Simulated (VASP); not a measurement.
# KZn3 (Pm-3m) in VASP: single point with PBE

Aim: the single point of KZn3 with PBE.

Program: VASP 6.6.1. These are calculated values, not measurements. Logs are shortened: lines on timing, memory, paths and dates and some standing lists are left out, and cuts for length are marked.

## 1. The cell of the first run

Symmetry: Pm-3m, No. 221, cubic system. The conventional cell has a = 4.786 Å, b = 4.786 Å, c = 4.786 Å, α = 90.00°, β = 90.00°, γ = 90.00°. Around K (site symmetry m-3m) lie 12 Zn at 3.38 Å. Zn (site symmetry 4/mmm) is surrounded by 4 K at 3.38 Å and 8 Zn at 3.38 Å.

The cell comes from a database or a generator and needn't be the stable form of this composition.

## 2. Single point, PBE (Hg replaced by Zn, lengths x 0.970, strained and moved within the space group)

File INCAR:

```
SYSTEM = KZn3
ALGO     = Normal         ! electronic algorithm
EDIFF    = 1E-6           ! SCF threshold, eV
ENCUT    = 520            ! plane-wave cutoff, eV
GGA      = PE             ! functional
ISIF     = 2              ! what is computed and relaxed
ISMEAR   = 0              ! smearing method
LASPH    = .TRUE.         ! aspherical terms in the spheres
LCHARG   = .TRUE.         ! write CHGCAR
LELF     = .TRUE.         ! ELF
LREAL    = .FALSE.        ! projectors in reciprocal space
LVHAR    = .TRUE.       
LWAVE    = .FALSE.        ! write WAVECAR
NBANDS   = 30             ! bands
NELM     = 100            ! most SCF steps
PREC     = Accurate       ! precision mode
SIGMA    = 0.1            ! smearing width, eV
```

File KPOINTS:

```
k-points
0
G
  10 10 10
  0 0 0
```

File POSCAR:

```
KZn3
1.0
    4.7864829673      0.0000000000      0.0000000000
    0.0000000000      4.7864829673      0.0000000000
    0.0000000000      0.0000000000      4.7864829673
K Zn
1 3
Direct
    0.0000000000      0.0000000000      0.0000000000
    0.0000000000      0.5000000000      0.5000000000
    0.5000000000      0.0000000000      0.5000000000
    0.5000000000      0.5000000000      0.0000000000
```

Potentials or basis: VASP PAW PBE potentials, release 64 (K_sv, Zn).

On the command line:

```
> cat potpaw_PBE.64/K_sv/POTCAR potpaw_PBE.64/Zn/POTCAR > POTCAR
> mpirun -np 1 vasp_std > vasp.out
```

OUTCAR:

```text
SYSTEM = KZn3
   EDIFF = 1E-6
   ENCUT = 520
   GGA = PE
   ISIF = 2
   ISMEAR = 0
   LASPH = .TRUE.
   LREAL = .FALSE.
   NELM = 100
   PREC = Accurate

 ion  position               nearest neighbor table
   1  0.000  0.000  0.000-   2 3.38   3 3.38   4 3.38   2 3.38   3 3.38   2 3.38   4 3.38   2 3.38
                             3 3.38   4 3.38   3 3.38   4 3.38
   2  0.000  0.500  0.500-   1 3.38   1 3.38   1 3.38   1 3.38
   3  0.500  0.000  0.500-   1 3.38   1 3.38   1 3.38   1 3.38
   4  0.500  0.500  0.000-   1 3.38   1 3.38   1 3.38   1 3.38

  LATTYP: Found a simple cubic cell.
 ALAT       =     4.7864829673

  Lattice vectors:

 A1 = (   4.7864829673,   0.0000000000,   0.0000000000)
 A2 = (   0.0000000000,   4.7864829673,   0.0000000000)
 A3 = (   0.0000000000,   0.0000000000,   4.7864829673)

Analysis of symmetry for initial positions (statically):
=====================================================================
 Subroutine PRICEL returns:
 Original cell was already a primitive cell.

 Routine SETGRP: Setting up the symmetry group for a
 simple cubic supercell.

 Subroutine GETGRP returns: Found 48 space group operations
 (whereof 48 operations were pure point group operations)
 out of a pool of 48 trial point group operations.

The static configuration has the point symmetry O_h .

Analysis of symmetry for dynamics (positions and initial velocities):
=====================================================================
 Subroutine PRICEL returns:
 Original cell was already a primitive cell.

 Routine SETGRP: Setting up the symmetry group for a
 simple cubic supercell.

 Subroutine GETGRP returns: Found 48 space group operations
 (whereof 48 operations were pure point group operations)
 out of a pool of 48 trial point group operations.

The dynamic configuration has the point symmetry O_h .

 Subroutine INISYM returns: Found 48 space group operations
 (whereof 48 operations are pure point group operations),
 and found     1 'primitive' translations

----------------------------------------------------------------------------------------

                                     Primitive cell

  volume of cell :     109.6603
[... 89 lines left out ...]
   LSORBIT =      F    spin-orbit coupling
   LASPH  =      T    aspherical Exc in radial PAW
   ENCUT  =  520.0 eV  38.22 Ry    6.18 a.u.   8.90  8.90  8.90*2*pi/ulx,y,z
   NELM   =    100;   NELMIN=  2; NELMDL= -5     # of ELM steps
   EDIFF  = 0.1E-05   stopping-criterion for ELM
   LREAL  =      F    real-space projection
   EDIFFG = 0.1E-04   stopping-criterion for IOM
   NSW    =      0    number of steps for IOM
   IBRION =     -1    ionic relax: 0-MD 1-quasi-New 2-CG
   NFREE  =      0    steps in history (QN), initial steepest desc. (CG)
   ISIF   =      2    stress and relaxation
   ISYM   =      2    0-nonsym 1-usesym 2-fastsym
   POTIM  = 0.5000    time-step for ionic-motion
   TEBEG  =    0.0;   TEEND  =   0.0 temperature during run
   PSTRESS=    0.0 pullay stress
   NELECT =      45.0000    total number of electrons
   NUPDOWN=      -1.0000    fix difference up-down
   EMIN   =  10.00;   EMAX   =-10.00  energy-range for DOS
   EFERMI =   0.00;   METHOD = LEGACY
   ISMEAR =     0;   SIGMA  =   0.10  broadening in eV -4-tet -1-fermi 0-gaus
   EFERMI_NEDOS =   21; number of points for ismear=-14 and -15
   IALGO  =     38    algorithm
   IMIX   =      4    mixing-type and parameters
     AMIX     =   0.40;   BMIX     =  1.00
     AMIX_MAG =   1.60;   BMIX_MAG =  1.00
  volume/ion in A,a.u.               =      27.42       185.01
  Fermi-wavevector in a.u.,A,eV,Ry     =   1.216548  2.298942 20.136464  1.479988
  Thomas-Fermi vector in A             =   2.351898
   LORBIT       =      0    0 simple, 1 ext, 2 COOP (PROOUT), +10 PAW based schemes
   GGA     = PE    functional components
   LHFCALC =     F    Hartree Fock is set to
   AEXX    =    0.0000 exact exchange contribution
   IVDW    =     0    specifies the selected vdW correction
   LEPSILON=     F    determine dielectric tensor
   LRPA    =     F    only Hartree local field effects (RPA)
 non-spin polarized calculation
 Gauss-broadening in eV      SIGMA  =   0.10
  energy-cutoff  :      520.00
  volume of cell :      109.66
 maximum number of plane-waves:      3016
 NGX is ok and might be reduce to    36
   NGX = 17   NGY = 17   NGZ = 17

 number of electron      45.0000112 magnetization

 Free energy of the ion-electron system (eV)
  ---------------------------------------------------
  ext. energy  EPLUGINS =         0.00000000
  ---------------------------------------------------
  free energy    TOTEN  =        -3.15025676 eV

  energy without entropy =       -3.14119541  energy(sigma->0) =       -3.14572608

 E-fermi :   0.7893     XC(G=0):  -8.7088

 val. band max:        0.7742531193   @ k =   0.4000   0.4000   0.3000
 cond. band min:       0.7977247336   @ k =   0.4000   0.2000   0.2000
 fundamental gap:      0.0234716143
 Fermi energy:         0.7892740473

 k-point     1 :       0.0000    0.0000    0.0000
  band No.  band energies     occupation
      1     -29.9817      2.00000
      2     -13.5213      2.00000
      3     -13.5213      2.00000
      4     -13.5213      2.00000
      5      -6.3339      2.00000
      6      -6.3303      2.00000
[... 781 lines left out ...]
     29       5.9768      0.00000
     30       6.9084      0.00000

 [... further k-points ...]

------------------------ aborting loop because EDIFF is reached ----------------------------------------

  FORCE on cell =-STRESS in cart. coord.  units (eV):
  Direction    XX          YY          ZZ          XY          YZ          ZX
  --------------------------------------------------------------------------------------
  -------------------------------------------------------------------------------------
  Total       -0.6036799     -0.6036799     -0.6036799      0.0000000      0.0000000     -0.0000000
  in kB       -8.8199834     -8.8199834     -8.8199834      0.0000000      0.0000000     -0.0000000
  external PRESSURE =      -8.8199834 kB  Pullay stress =       0.0000000 kB

 VOLUME and BASIS-vectors are now :
 -----------------------------------------------------------------------------
  energy-cutoff  :      520.00
  volume of cell :      109.66
      direct lattice vectors                 reciprocal lattice vectors
     4.786482967  0.000000000  0.000000000     0.208921667  0.000000000  0.000000000
     0.000000000  4.786482967  0.000000000     0.000000000  0.208921667  0.000000000
     0.000000000  0.000000000  4.786482967     0.000000000  0.000000000  0.208921667

 POSITION                                       TOTAL-FORCE (eV/Angst)
 -----------------------------------------------------------------------------------
      0.00000      0.00000      0.00000         0.000000      0.000000      0.000000
      0.00000      2.39324      2.39324         0.000000      0.000000      0.000000
      2.39324      0.00000      2.39324         0.000000      0.000000      0.000000
      2.39324      2.39324      0.00000         0.000000      0.000000      0.000000
 -----------------------------------------------------------------------------------
    total drift:                                0.000000      0.000000      0.000000

  FREE ENERGIE OF THE ION-ELECTRON SYSTEM (eV)
  ---------------------------------------------------
  free  energy   TOTEN  =        -3.1502567569 eV

  energy  without entropy=       -3.1411954054  energy(sigma->0) =       -3.14572608
```

OSZICAR:

```text
N       E                     dE             d eps       ncg     rms          rms(c)
DAV:   1     0.307440419045E+03    0.30744E+03   -0.21229E+04  3360   0.181E+03
DAV:   2     0.216965666424E+02   -0.28574E+03   -0.27467E+03  3372   0.379E+02
DAV:   3    -0.260792078426E+01   -0.24304E+02   -0.24118E+02  3858   0.118E+02
DAV:   4    -0.323461700093E+01   -0.62670E+00   -0.62466E+00  5276   0.156E+01
DAV:   5    -0.324060742199E+01   -0.59904E-02   -0.59895E-02  4076   0.139E+00    0.566E+00
DAV:   6    -0.315501589854E+01    0.85592E-01   -0.48174E-01  4040   0.733E+00    0.320E+00
DAV:   7    -0.315087957721E+01    0.41363E-02   -0.26969E-02  4030   0.159E+00    0.108E+00
DAV:   8    -0.315014741636E+01    0.73216E-03   -0.34073E-03  4430   0.365E-01    0.691E-02
DAV:   9    -0.315024310512E+01   -0.95689E-04   -0.45946E-04  4564   0.135E-01    0.444E-02
DAV:  10    -0.315025384163E+01   -0.10737E-04   -0.30186E-05  4158   0.408E-02    0.884E-03
DAV:  11    -0.315025680930E+01   -0.29677E-05   -0.34517E-06  3584   0.138E-02    0.367E-03
DAV:  12    -0.315025675693E+01    0.52369E-07   -0.36079E-07  2490   0.631E-03
   1 F= -.31502568E+01 E0= -.31457261E+01  d E =-.906135E-02
```

stdout:

```text
POSCAR found type information on POSCAR K Zn
 POSCAR found :  2 types and       4 ions
 scaLAPACK will be used
 LDA part: xc-table for (Slater+PW92), standard interpolation
 POSCAR, INCAR and KPOINTS ok, starting setup
 FFT: planning ... GRIDC
 FFT: planning ... GRID_SOFT
 FFT: planning ... GRID
 WAVECAR not read
 entering main loop
```

Wall time 2.3 min (1 thread of AMD EPYC 7R43 (Zen 3), shared host); peak memory 0.26 GiB.

What came out:

```
Free energy            : -3.1503 eV
Pressure               : -0.9 GPa
Band gap on the k mesh : none (metal or under the smearing width)
```
